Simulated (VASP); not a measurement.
# GaCu3 (Pm-3m) in VASP: further runs

Runs on GaCu3. Level: r2SCAN. Tasks: single point.

All numbers are computed with VASP 6.6.1; they aren't measurements. Logs are shortened: lines on timing, memory, paths and dates and some standing lists are left out, and cuts for length are marked.

## (1) The cell of the first run

The structure is cubic, space group Pm-3m (No. 221). The conventional cell has a = 3.645 Å, b = 3.645 Å, c = 3.645 Å, α = 90.00°, β = 90.00°, γ = 90.00°. Within 3.4 Å of Ga (site symmetry m-3m) lie 12 Cu at 2.58 Å. Within 3.4 Å of Cu (site symmetry 4/mmm) lie 4 Ga at 2.58 Å and 8 Cu at 2.58 Å.

## (2) Single point, r2SCAN

The input, POSCAR:

```
GaCu3
1.0
    3.6453948600      0.0000000000      0.0000000000
    0.0000000000      3.6453948600      0.0000000000
    0.0000000000      0.0000000000      3.6453948600
Ga Cu
1 3
Direct
    0.0000000000      0.0000000000      0.0000000000
    0.5000000000      0.0000000000      0.5000000000
    0.5000000000      0.5000000000      0.0000000000
    0.0000000000      0.5000000000      0.5000000000
```

The input, INCAR.step1:

```
PREC = Accurate ; ENCUT = 520
ISMEAR = 0 ; SIGMA = 0.1
LREAL = F ; LASPH = T
NELM = 100 ; NBANDS = 31
GGA = PE ; ALGO = Normal
EDIFF = 1E-4 ; LWAVE = T
LCHARG = F
```

The input, INCAR.step2:

```
PREC = Accurate ; ENCUT = 520
EDIFF = 1E-6 ; ISMEAR = 0
SIGMA = 0.1 ; LREAL = F
LASPH = T ; NELM = 100
ALGO = Normal ; ISIF = 2
LWAVE = F ; LCHARG = F
METAGGA = R2SCAN ; LMIXTAU = T
NBANDS = 31 ; ISTART = 1
```

The input, KPOINTS:

```
Automatic mesh
0
Gamma
  8 8 8
```

Potentials or basis: VASP PAW PBE potentials, release 64 (Ga_d, Cu).

On the command line:

```console
> cat potpaw_PBE.64/Ga_d/POTCAR potpaw_PBE.64/Cu/POTCAR > POTCAR
> cp INCAR.step1 INCAR
> mpirun -np 1 vasp_std > vasp.out
> cp INCAR.step2 INCAR
> mpirun -np 1 vasp_std > vasp.out
```

OUTCAR:

```text
PREC = Accurate
   ENCUT = 520
   EDIFF = 1E-6
   ISMEAR = 0
   LREAL = F
   LASPH = T
   NELM = 100
   ISIF = 2
   METAGGA = R2SCAN
   ISTART = 1

 ion  position               nearest neighbor table
   1  0.000  0.000  0.000-   2 2.58   3 2.58   4 2.58   2 2.58   4 2.58   3 2.58   4 2.58   4 2.58
                             2 2.58   3 2.58   2 2.58   3 2.58
   2  0.500  0.000  0.500-   1 2.58   3 2.58   4 2.58   1 2.58   3 2.58   3 2.58   4 2.58   3 2.58
                             1 2.58   4 2.58   1 2.58   4 2.58
   3  0.500  0.500  0.000-   1 2.58   2 2.58   4 2.58   2 2.58   4 2.58   1 2.58   2 2.58   2 2.58
                             1 2.58   4 2.58   4 2.58   1 2.58
   4  0.000  0.500  0.500-   1 2.58   2 2.58   3 2.58   1 2.58   3 2.58   1 2.58   2 2.58   1 2.58
                             2 2.58   3 2.58   3 2.58   2 2.58

  LATTYP: Found a simple cubic cell.
 ALAT       =     3.6453948600

  Lattice vectors:

 A1 = (   3.6453948600,   0.0000000000,   0.0000000000)
 A2 = (   0.0000000000,   3.6453948600,   0.0000000000)
 A3 = (   0.0000000000,   0.0000000000,   3.6453948600)

Analysis of symmetry for initial positions (statically):
=====================================================================
 Subroutine PRICEL returns:
 Original cell was already a primitive cell.

 Routine SETGRP: Setting up the symmetry group for a
 simple cubic supercell.

 Subroutine GETGRP returns: Found 48 space group operations
 (whereof 48 operations were pure point group operations)
 out of a pool of 48 trial point group operations.

The static configuration has the point symmetry O_h .

Analysis of symmetry for dynamics (positions and initial velocities):
=====================================================================
 Subroutine PRICEL returns:
 Original cell was already a primitive cell.

 Routine SETGRP: Setting up the symmetry group for a
 simple cubic supercell.

 Subroutine GETGRP returns: Found 48 space group operations
 (whereof 48 operations were pure point group operations)
 out of a pool of 48 trial point group operations.

The dynamic configuration has the point symmetry O_h .

 Subroutine INISYM returns: Found 48 space group operations
 (whereof 48 operations are pure point group operations),
 and found     1 'primitive' translations

----------------------------------------------------------------------------------------

                                     Primitive cell

  volume of cell :      48.4433

  direct lattice vectors                    reciprocal lattice vectors
[... 89 lines left out ...]
   ENCUT  =  520.0 eV  38.22 Ry    6.18 a.u.   6.78  6.78  6.78*2*pi/ulx,y,z
   NELM   =    100;   NELMIN=  2; NELMDL=  0     # of ELM steps
   EDIFF  = 0.1E-05   stopping-criterion for ELM
   LREAL  =      F    real-space projection
   EDIFFG = 0.1E-04   stopping-criterion for IOM
   NSW    =      0    number of steps for IOM
   IBRION =     -1    ionic relax: 0-MD 1-quasi-New 2-CG
   NFREE  =      0    steps in history (QN), initial steepest desc. (CG)
   ISIF   =      2    stress and relaxation
   ISYM   =      2    0-nonsym 1-usesym 2-fastsym
   POTIM  = 0.5000    time-step for ionic-motion
   TEBEG  =    0.0;   TEEND  =   0.0 temperature during run
   PSTRESS=    0.0 pullay stress
   NELECT =      46.0000    total number of electrons
   NUPDOWN=      -1.0000    fix difference up-down
   EMIN   =  10.00;   EMAX   =-10.00  energy-range for DOS
   EFERMI =   0.00;   METHOD = LEGACY
   ISMEAR =     0;   SIGMA  =   0.10  broadening in eV -4-tet -1-fermi 0-gaus
   EFERMI_NEDOS =   21; number of points for ismear=-14 and -15
   IALGO  =     38    algorithm
   IMIX   =      4    mixing-type and parameters
     AMIX     =   0.40;   BMIX     =  1.00
     AMIX_MAG =   1.60;   BMIX_MAG =  1.00
  volume/ion in A,a.u.               =      12.11        81.73
  Fermi-wavevector in a.u.,A,eV,Ry     =   1.609099  3.040757 35.228215  2.589201
  Thomas-Fermi vector in A             =   2.704863
   LORBIT       =      0    0 simple, 1 ext, 2 COOP (PROOUT), +10 PAW based schemes
   METAGGA = R2SCAN    functional components
   LHFCALC =     F    Hartree Fock is set to
   AEXX    =    0.0000 exact exchange contribution
   IVDW    =     0    specifies the selected vdW correction
   LEPSILON=     F    determine dielectric tensor
   LRPA    =     F    only Hartree local field effects (RPA)
 non-spin polarized calculation
 Gauss-broadening in eV      SIGMA  =   0.10
  energy-cutoff  :      520.00
  volume of cell :       48.44
 maximum number of plane-waves:      1328
 NGX is ok and might be reduce to    28
   NGX = 13   NGY = 13   NGZ = 13

 number of electron      46.0000006 magnetization

 Free energy of the ion-electron system (eV)
  ---------------------------------------------------
  ext. energy  EPLUGINS =         0.00000000
  ---------------------------------------------------
  free energy    TOTEN  =       -44.31119373 eV

  energy without entropy =      -44.30585710  energy(sigma->0) =      -44.30852542

 E-fermi :   8.1413     XC(G=0): -14.0075

 val. band max:        8.1131903260   @ k =   0.5000   0.2500   0.2500
 cond. band min:       8.1576111795   @ k =   0.1250   0.0000   0.0000
 fundamental gap:      0.0444208535
 Fermi energy:         8.1412796384

 k-point     1 :       0.0000    0.0000    0.0000
  band No.  band energies     occupation
      1      -7.4395      2.00000
      2      -7.4395      2.00000
      3      -7.3856      2.00000
      4      -7.3856      2.00000
      5      -7.3856      2.00000
      6      -3.5284      2.00000
[... 805 lines left out ...]
     30      19.1558      0.00000
     31      20.7777      0.00000

 [... further k-points ...]
[... 5 lines left out ...]
  --------------------------------------------------------------------------------------
  -------------------------------------------------------------------------------------
  Total        0.2337682      0.2337682      0.2337682      0.0000000      0.0000000     -0.0000000
  in kB        7.7314753      7.7314753      7.7314753      0.0000000      0.0000000     -0.0000000
  external PRESSURE =       7.7314753 kB  Pullay stress =       0.0000000 kB

 VOLUME and BASIS-vectors are now :
 -----------------------------------------------------------------------------
  energy-cutoff  :      520.00
  volume of cell :       48.44
      direct lattice vectors                 reciprocal lattice vectors
     3.645394860  0.000000000  0.000000000     0.274318706  0.000000000  0.000000000
     0.000000000  3.645394860  0.000000000     0.000000000  0.274318706  0.000000000
     0.000000000  0.000000000  3.645394860     0.000000000  0.000000000  0.274318706

 POSITION                                       TOTAL-FORCE (eV/Angst)
 -----------------------------------------------------------------------------------
      0.00000      0.00000      0.00000         0.000000      0.000000      0.000000
      1.82270      0.00000      1.82270         0.000000      0.000000      0.000000
      1.82270      1.82270      0.00000         0.000000      0.000000      0.000000
      0.00000      1.82270      1.82270         0.000000      0.000000      0.000000
 -----------------------------------------------------------------------------------
    total drift:                                0.000000      0.000000      0.000000

  FREE ENERGIE OF THE ION-ELECTRON SYSTEM (eV)
  ---------------------------------------------------
  free  energy   TOTEN  =       -44.3111937346 eV

  energy  without entropy=      -44.3058571047  energy(sigma->0) =      -44.30852542
```

OUTCAR.step1:

```text
PREC = Accurate
   ENCUT = 520
   ISMEAR = 0
   LREAL = F
[... 1049 lines left out ...]
      0.00000      0.00000      0.00000         0.000000      0.000000      0.000000
      1.82270      0.00000      1.82270         0.000000      0.000000      0.000000
      1.82270      1.82270      0.00000         0.000000      0.000000      0.000000
      0.00000      1.82270      1.82270         0.000000      0.000000      0.000000
 -----------------------------------------------------------------------------------
    total drift:                                0.000000      0.000000      0.000000

  FREE ENERGIE OF THE ION-ELECTRON SYSTEM (eV)
  ---------------------------------------------------
  free  energy   TOTEN  =       -14.3935592333 eV

  energy  without entropy=      -14.3878746642  energy(sigma->0) =      -14.39071695
```

OSZICAR.step1:

```text
N       E                     dE             d eps       ncg     rms          rms(c)
DAV:   1     0.333748749805E+03    0.33375E+03   -0.20922E+04  2402   0.280E+03
DAV:   2     0.184297646160E+02   -0.31532E+03   -0.30133E+03  2170   0.450E+02
DAV:   3    -0.169531417897E+02   -0.35383E+02   -0.33998E+02  2429   0.172E+02
DAV:   4    -0.177640979505E+02   -0.81096E+00   -0.80971E+00  2572   0.332E+01
DAV:   5    -0.177835854407E+02   -0.19487E-01   -0.19486E-01  3071   0.475E+00    0.151E+01
DAV:   6    -0.165544721096E+02    0.12291E+01   -0.32447E+01  2519   0.118E+02    0.922E+00
DAV:   7    -0.144257851654E+02    0.21287E+01   -0.75577E+00  2527   0.588E+01    0.882E-01
DAV:   8    -0.144198198203E+02    0.59653E-02   -0.32753E-01  3439   0.801E+00    0.124E+00
DAV:   9    -0.143940177026E+02    0.25802E-01   -0.68534E-02  2682   0.540E+00    0.172E-01
DAV:  10    -0.143935630557E+02    0.45465E-03   -0.43112E-03  3424   0.630E-01    0.376E-02
DAV:  11    -0.143935592333E+02    0.38224E-05   -0.14549E-04  2012   0.125E-01
   1 F= -.14393559E+02 E0= -.14390717E+02  d E =-.568457E-02
```

Run time: 5.3 min. Hardware: 1 thread of Intel Xeon 8259CL, shared host; peak memory 0.19 GiB.

Results:

| Quantity | Value |
| --- | --- |
| Free energy | -44.3112 eV |
| Pressure | 0.8 GPa |
| Band gap on the k mesh | zero (bands 23 and 24 overlap by 5.44 eV) |

Caveat: the PAW data sets were made with another functional, which shifts forces and pressure a little.

## (3) Single point, r2SCAN

POSCAR is that of step 2.

The input, INCAR.step1:

```
SYSTEM = GaCu3
PREC = Accurate
ENCUT = 520
ISMEAR = 0
SIGMA = 0.1
LREAL = .False.
LASPH = .True.
NELM = 80
NBANDS = 31
GGA = PE
ALGO = Normal
EDIFF = 1E-4
LWAVE = .True.
LCHARG = .False.
```

The input, INCAR.step2:

```
SYSTEM = GaCu3
PREC = Accurate
ENCUT = 520
EDIFF = 1E-7
ISMEAR = 0
SIGMA = 0.1
LREAL = .False.
LASPH = .True.
NELM = 80
ALGO = Normal
ISIF = 2
LWAVE = .False.
LCHARG = .False.
METAGGA = R2SCAN
LMIXTAU = .True.
NBANDS = 31
ISTART = 1
```

The input, KPOINTS:

```
Automatic mesh
0
Gamma
  8 8 8
  0.5 0.5 0.5
```

Potentials or basis: VASP PAW PBE potentials, release 64 (Ga_d, Cu).

On the command line:

```console
> cat potpaw_PBE.64/Ga_d/POTCAR potpaw_PBE.64/Cu/POTCAR > POTCAR
> cp INCAR.step1 INCAR
> mpirun -np 1 vasp_std > vasp.out
> cp INCAR.step2 INCAR
> mpirun -np 1 vasp_std > vasp.out
```

Run time: 3.9 min. Hardware: 1 thread of Intel Xeon 8259CL, shared host; peak memory 0.18 GiB.

It converged, with:

* Free energy: -44.3190 eV
* Pressure: 1.1 GPa
* Band gap on the k mesh: zero (bands 23 and 24 overlap by 4.30 eV)

Levels at points of the mesh, in eV from the Fermi level:
```tsv
k point	band 21	band 22	band 23	band 24	band 25	band 26
(0.06, 0.06, 0.06)	-2.27	-0.79	-0.61	-0.61	4.39	5.69
```

Caveat: the PAW data sets were made with another functional, which shifts forces and pressure a little.

(Part 1 of 2 ends here.)

The gap in the log of VASP goes by the Fermi energy; the results here count the filled bands.